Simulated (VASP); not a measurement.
# YbAl2Ge2 (P-3m1) in VASP: further runs

The runs below take YbAl2Ge2 through single point, with PBEsol.

Program: VASP 6.6.1. These are calculated values, not measurements. Logs are shortened: lines on timing, memory, paths and dates and some standing lists are left out, and cuts for length are marked.

## 1. The cell of the first run

It takes space group P-3m1 (No. 164, trigonal). Conventional cell: a = 4.005 Å, b = 4.005 Å, c = 6.774 Å, α = 90.00°, β = 90.00°, γ = 120.00°. Within 3.8 Å of Yb (site symmetry -3m) lie 6 Ge at 2.90 Å and 6 Al at 3.40 Å. Within 3.2 Å of Al (site symmetry 3m) lie 4 Ge at 2.43 to 2.53 Å and 3 Al at 2.93 Å. Within 3.2 Å of Ge (site symmetry 3m) lie 4 Al at 2.43 to 2.53 Å and 3 Yb at 2.90 Å.

## 2. Single point, PBEsol

The input, INCAR:

```
SYSTEM = YbAl2Ge2
  ALGO = Normal
  EDIFF = 1E-6
  ENCUT = 520
  GGA = PS
  ISIF = 2
  ISMEAR = -1
  LASPH = .TRUE.
  LCHARG = .FALSE.
  LREAL = .FALSE.
  LWAVE = .FALSE.
  NBANDS = 37
  NELM = 80
  PREC = Accurate
  SIGMA = 0.1
```

The input, KPOINTS:

```
k-points
0
G
  6 6 4
  0 0 0
```

The input, POSCAR:

```
YbAl2Ge2
1.0
    4.0046687165      0.0000000000      0.0000000000
   -2.0023343583      3.4681446866      0.0000000000
    0.0000000000      0.0000000000      6.7741093939
Yb Al Ge
1 2 2
Direct
    0.0000000000      0.0000000000      0.0000000000
    0.3333333333      0.6666666667      0.6323000000
    0.6666666667      0.3333333333      0.3677000000
    0.3333333333      0.6666666667      0.2585000000
    0.6666666667      0.3333333333      0.7415000000
```

Potentials or basis: VASP PAW PBE potentials, release 64 (Yb, Al, Ge_d).

The run is started by

```bash
$ cat potpaw_PBE.64/Yb/POTCAR potpaw_PBE.64/Al/POTCAR potpaw_PBE.64/Ge_d/POTCAR > POTCAR
$ mpirun -np 1 vasp_std > vasp.out
```

OUTCAR:

```text
SYSTEM = YbAl2Ge2
   EDIFF = 1E-6
   ENCUT = 520
   GGA = PS
   ISIF = 2
   ISMEAR = -1
   LASPH = .TRUE.
   LREAL = .FALSE.
   NELM = 80
   PREC = Accurate

 ion  position               nearest neighbor table
   1  0.000  0.000  0.000-   4 2.90   5 2.90   5 2.90   4 2.90   5 2.90   4 2.90   2 3.40   3 3.40
                             3 3.40   2 3.40   2 3.40   3 3.40
   2  0.333  0.667  0.632-   5 2.43   5 2.43   5 2.43   4 2.53   3 2.93   3 2.93   3 2.93   1 3.40
                             1 3.40   1 3.40
   3  0.667  0.333  0.368-   4 2.43   4 2.43   4 2.43   5 2.53   2 2.93   2 2.93   2 2.93   1 3.40
                             1 3.40   1 3.40
   4  0.333  0.667  0.258-   3 2.43   3 2.43   3 2.43   2 2.53   1 2.90   1 2.90   1 2.90
   5  0.667  0.333  0.742-   2 2.43   2 2.43   2 2.43   3 2.53   1 2.90   1 2.90   1 2.90

  LATTYP: Found a hexagonal cell.
 ALAT       =     4.0046687165
 C/A-ratio  =     1.6915530031

  Lattice vectors:

 A1 = (   4.0046687165,   0.0000000000,   0.0000000000)
 A2 = (  -2.0023343583,   3.4681446866,   0.0000000000)
 A3 = (   0.0000000000,   0.0000000000,   6.7741093939)

Analysis of symmetry for initial positions (statically):
=====================================================================
 Subroutine PRICEL returns:
 Original cell was already a primitive cell.

 Routine SETGRP: Setting up the symmetry group for a
 hexagonal supercell.

 Subroutine GETGRP returns: Found 12 space group operations
 (whereof 12 operations were pure point group operations)
 out of a pool of 24 trial point group operations.

The static configuration has the point symmetry D_3d.

Analysis of symmetry for dynamics (positions and initial velocities):
=====================================================================
 Subroutine PRICEL returns:
 Original cell was already a primitive cell.

 Routine SETGRP: Setting up the symmetry group for a
 hexagonal supercell.

 Subroutine GETGRP returns: Found 12 space group operations
 (whereof 12 operations were pure point group operations)
 out of a pool of 24 trial point group operations.

The dynamic configuration has the point symmetry D_3d.

 Subroutine INISYM returns: Found 12 space group operations
 (whereof 12 operations are pure point group operations),
 and found     1 'primitive' translations

----------------------------------------------------------------------------------------

                                     Primitive cell

  volume of cell :      94.0841

  direct lattice vectors                    reciprocal lattice vectors
     4.004668717  0.000000000  0.000000000     0.249708545  0.144169302  0.000000000
    -2.002334358  3.468144687  0.000000000     0.000000000  0.288338605  0.000000000
     0.000000000  0.000000000  6.774109394     0.000000000  0.000000000  0.147620881

  length of vectors
     4.004668717  4.004668582  6.774109394     0.288338595  0.288338605  0.147620881

  position of ions in fractional coordinates (direct lattice)
     0.000000000  0.000000000  0.000000000
     0.333333333  0.666666667  0.632300000
     0.666666667  0.333333333  0.367700000
     0.333333333  0.666666667  0.258500000
     0.666666667  0.333333333  0.741500000

  ion indices of the primitive-cell ions
   primitive index   ion index
                 1           1
                 2           2
                 3           3
                 4           4
                 5           5

----------------------------------------------------------------------------------------

 KPOINTS: k-points

Automatic generation of k-mesh.
 Grid dimensions read from file:
 generate k-points for:    6    6    4

 Generating k-lattice:

  Cartesian coordinates                     Fractional coordinates (reciprocal lattice)
     0.041618091  0.024028217  0.000000000     0.166666667  0.000000000  0.000000000
     0.000000000  0.048056434  0.000000000     0.000000000  0.166666667  0.000000000
     0.000000000  0.000000000  0.036905220     0.000000000  0.000000000  0.250000000

  Length of vectors
     0.048056433  0.048056434  0.036905220

  Shift w.r.t. Gamma in fractional coordinates (k-lattice)
     0.000000000  0.000000000  0.000000000

 Subroutine IBZKPT returns following result:
 ===========================================

 Found     24 irreducible k-points:

 Following reciprocal coordinates:
            Coordinates               Weight
  0.000000  0.000000  0.000000      1.000000
  0.166667 -0.000000  0.000000      6.000000
  0.333333 -0.000000  0.000000      6.000000
  0.500000  0.000000  0.000000      3.000000
  0.166667  0.166667  0.000000      6.000000
  0.333333  0.166667  0.000000     12.000000
[... 16 lines left out ...]
  0.333333  0.166667  0.500000     12.000000
  0.333333  0.333333  0.500000      2.000000
   k-points           NKPTS =     24   k-points in BZ     NKDIM =     24   number of bands    NBANDS=     37
   number of dos      NEDOS =    301   number of ions     NIONS =      5
   total plane-waves  NPLWV =  45000
   dimension x,y,z NGX =    30 NGY =   30 NGZ =   50
   dimension x,y,z NGXF=    60 NGYF=   60 NGZF=  100
   ions per type =               1   2   2
   NGX,Y,Z   is equivalent  to a cutoff of  12.45, 12.45, 12.27 a.u.
   NGXF,Y,Z  is equivalent  to a cutoff of  24.91, 24.91, 24.54 a.u.
 SYSTEM =  YbAl2Ge2
   PREC   = accura    normal or accurate (medium, high low for compatibility)
   ISTART =      0    job   : 0-new  1-cont  2-samecut
   ICHARG =      2    charge: 1-file 2-atom 10-const
   ISPIN  =      1    spin polarized calculation?
   LNONCOLLINEAR =      F non collinear calculations
   LSORBIT =      F    spin-orbit coupling
   LASPH  =      T    aspherical Exc in radial PAW
   ENCUT  =  520.0 eV  38.22 Ry    6.18 a.u.   7.45  7.45 12.60*2*pi/ulx,y,z
   NELM   =     80;   NELMIN=  2; NELMDL= -5     # of ELM steps
   EDIFF  = 0.1E-05   stopping-criterion for ELM
   LREAL  =      F    real-space projection
   EDIFFG = 0.1E-04   stopping-criterion for IOM
   NSW    =      0    number of steps for IOM
   IBRION =     -1    ionic relax: 0-MD 1-quasi-New 2-CG
   NFREE  =      0    steps in history (QN), initial steepest desc. (CG)
   ISIF   =      2    stress and relaxation
   ISYM   =      2    0-nonsym 1-usesym 2-fastsym
   POTIM  = 0.5000    time-step for ionic-motion
   TEBEG  =    0.0;   TEEND  =   0.0 temperature during run
   PSTRESS=    0.0 pullay stress
   NELECT =      58.0000    total number of electrons
   NUPDOWN=      -1.0000    fix difference up-down
   EMIN   =  10.00;   EMAX   =-10.00  energy-range for DOS
   EFERMI =   0.00;   METHOD = LEGACY
   ISMEAR =    -1;   SIGMA  =   0.10  broadening in eV -4-tet -1-fermi 0-gaus
   EFERMI_NEDOS =   21; number of points for ismear=-14 and -15
   IALGO  =     38    algorithm
   IMIX   =      4    mixing-type and parameters
     AMIX     =   0.40;   BMIX     =  1.00
     AMIX_MAG =   1.60;   BMIX_MAG =  1.00
  volume/ion in A,a.u.               =      18.82       126.98
  Fermi-wavevector in a.u.,A,eV,Ry     =   1.393303  2.632960 26.412888  1.941293
  Thomas-Fermi vector in A             =   2.516962
   LORBIT       =      0    0 simple, 1 ext, 2 COOP (PROOUT), +10 PAW based schemes
   GGA     = PS    functional components
   LHFCALC =     F    Hartree Fock is set to
   AEXX    =    0.0000 exact exchange contribution
   IVDW    =     0    specifies the selected vdW correction
   LEPSILON=     F    determine dielectric tensor
   LRPA    =     F    only Hartree local field effects (RPA)
 non-spin polarized calculation
  energy-cutoff  :      520.00
  volume of cell :       94.08
 maximum number of plane-waves:      2563
 NGX is ok and might be reduce to    30
   NGX = 15   NGY = 15   NGZ = 25

 number of electron      57.9999999 magnetization

 Free energy of the ion-electron system (eV)
  ---------------------------------------------------
  ext. energy  EPLUGINS =         0.00000000
  ---------------------------------------------------
  free energy    TOTEN  =       -23.94547431 eV

  energy without entropy =      -23.82951003  energy(sigma->0) =      -23.88749217

 E-fermi :   6.0466     XC(G=0): -10.9135

 val. band max:        6.0220458272   @ k =   0.3333  -0.0000   0.2500
 cond. band min:       6.0877874840   @ k =   0.0000   0.0000   0.2500
 fundamental gap:      0.0657416568
 Fermi energy:         6.0466283205

 k-point     1 :       0.0000    0.0000    0.0000
  band No.  band energies     occupation
      1     -45.4509      2.00000
      2     -18.0868      2.00000
      3     -18.0868      2.00000
      4     -18.0215      2.00000
      5     -18.0124      2.00000
      6     -18.0124      2.00000
[... 29 lines left out ...]
     36       9.0676      0.00000
     37       9.0709      0.00000

 k-point     2 :       0.1667   -0.0000    0.0000
  band No.  band energies     occupation
      1     -45.4500      2.00000
      2     -18.0879      2.00000
      3     -18.0831      2.00000
      4     -18.0543      2.00000
      5     -18.0105      2.00000
      6     -18.0032      2.00000
[... 29 lines left out ...]
     36       9.5709      0.00000
     37      10.4132      0.00000

 k-point     3 :       0.3333   -0.0000    0.0000
  band No.  band energies     occupation
      1     -45.4480      2.00000
      2     -18.1057      2.00000
      3     -18.0909      2.00000
      4     -18.0514      2.00000
      5     -18.0066      2.00000
      6     -17.9994      2.00000
[... 29 lines left out ...]
     36      11.2327      0.00000
     37      11.8892      0.00000
[... 761 lines left out ...]
 k-point    23 :       0.3333    0.1667    0.5000
  band No.  band energies     occupation
      1     -45.4471      2.00000
      2     -18.1192      2.00000
      3     -18.0844      2.00000
      4     -18.0492      2.00000
      5     -18.0108      2.00000
      6     -17.9965      2.00000
[... 29 lines left out ...]
     36      11.3903      0.00000
     37      11.6397      0.00000

 k-point    24 :       0.3333    0.3333    0.5000
  band No.  band energies     occupation
      1     -45.4466      2.00000
      2     -18.1212      2.00000
      3     -18.0730      2.00000
      4     -18.0730      2.00000
      5     -18.0056      2.00000
      6     -17.9953      2.00000
[... 29 lines left out ...]
     36      11.6621      0.00000
     37      11.8273      0.00000

------------------------ aborting loop because EDIFF is reached ----------------------------------------

  FORCE on cell =-STRESS in cart. coord.  units (eV):
  Direction    XX          YY          ZZ          XY          YZ          ZX
  --------------------------------------------------------------------------------------
  -------------------------------------------------------------------------------------
  Total        5.8464764      5.8464759      2.5401584     -0.0000000      0.0000000      0.0000000
  in kB       99.5608919     99.5608830     43.2568982     -0.0000000      0.0000000      0.0000000
  external PRESSURE =      80.7928910 kB  Pullay stress =       0.0000000 kB

 VOLUME and BASIS-vectors are now :
 -----------------------------------------------------------------------------
  energy-cutoff  :      520.00
  volume of cell :       94.08
      direct lattice vectors                 reciprocal lattice vectors
     4.004668717  0.000000000  0.000000000     0.249708545  0.144169302  0.000000000
    -2.002334358  3.468144687  0.000000000     0.000000000  0.288338605  0.000000000
     0.000000000  0.000000000  6.774109394     0.000000000  0.000000000  0.147620881

 POSITION                                       TOTAL-FORCE (eV/Angst)
 -----------------------------------------------------------------------------------
      0.00000      0.00000      0.00000        -0.000000     -0.000000     -0.000000
     -0.00000      2.31210      4.28327         0.000000     -0.000000      0.079347
      2.00233      1.15605      2.49084        -0.000000      0.000000     -0.079347
     -0.00000      2.31210      1.75111         0.000000     -0.000000     -0.655704
      2.00233      1.15605      5.02300        -0.000000     -0.000000      0.655704
 -----------------------------------------------------------------------------------
    total drift:                               -0.000000      0.000000      0.000000

  FREE ENERGIE OF THE ION-ELECTRON SYSTEM (eV)
  ---------------------------------------------------
  free  energy   TOTEN  =       -23.9454743111 eV

  energy  without entropy=      -23.8295100331  energy(sigma->0) =      -23.88749217
```

It took 4.4 min on 1 thread of Intel Xeon Platinum 8488C (Sapphire Rapids), shared host; peak memory 0.25 GiB.

Results:

```
Free energy            : -23.9455 eV
Pressure               : 8.1 GPa
Largest force          : 0.656 eV/Å
Band gap on the k mesh : zero (bands 29 and 30 overlap by 0.95 eV)
```

Forces in eV/Å, atoms in the order of the input:
```
Yb   0.000  0.000  0.000
Al   0.000  0.000  0.079
Al   0.000  0.000 -0.079
Ge   0.000  0.000 -0.656
Ge   0.000  0.000  0.656
```

Levels at points of the mesh, in eV from the Fermi level:
```tsv
k point	band 26	band 27	band 28	band 29	band 30	band 31	band 32	band 33
(0.00, 0.00, 0.00)	-0.42	0.24	0.53	0.53	1.20	1.40	2.15	2.15
(0.50, 0.00, 0.00)	-0.50	-0.48	-0.47	-0.44	-0.42	2.20	2.78	3.85
(0.00, 0.00, 0.50)	-0.46	-0.42	-0.31	-0.31	0.82	1.74	1.74	2.39
(0.50, 0.00, 0.50)	-0.48	-0.47	-0.39	-0.25	-0.08	0.61	1.74	2.08
```

Caveat: the stress differs along the axes, from 4 to 10 GPa; the PAW data sets were made with another functional, which shifts forces and pressure a little; spin-orbit coupling is left out, which moves the levels of the heavy elements. Spin polarisation is off, so any magnetic state and its effect on volume and gap are missing.

(Part 1 of 2 ends here.)

The gap in the log of VASP goes by the Fermi energy; the results here count the filled bands.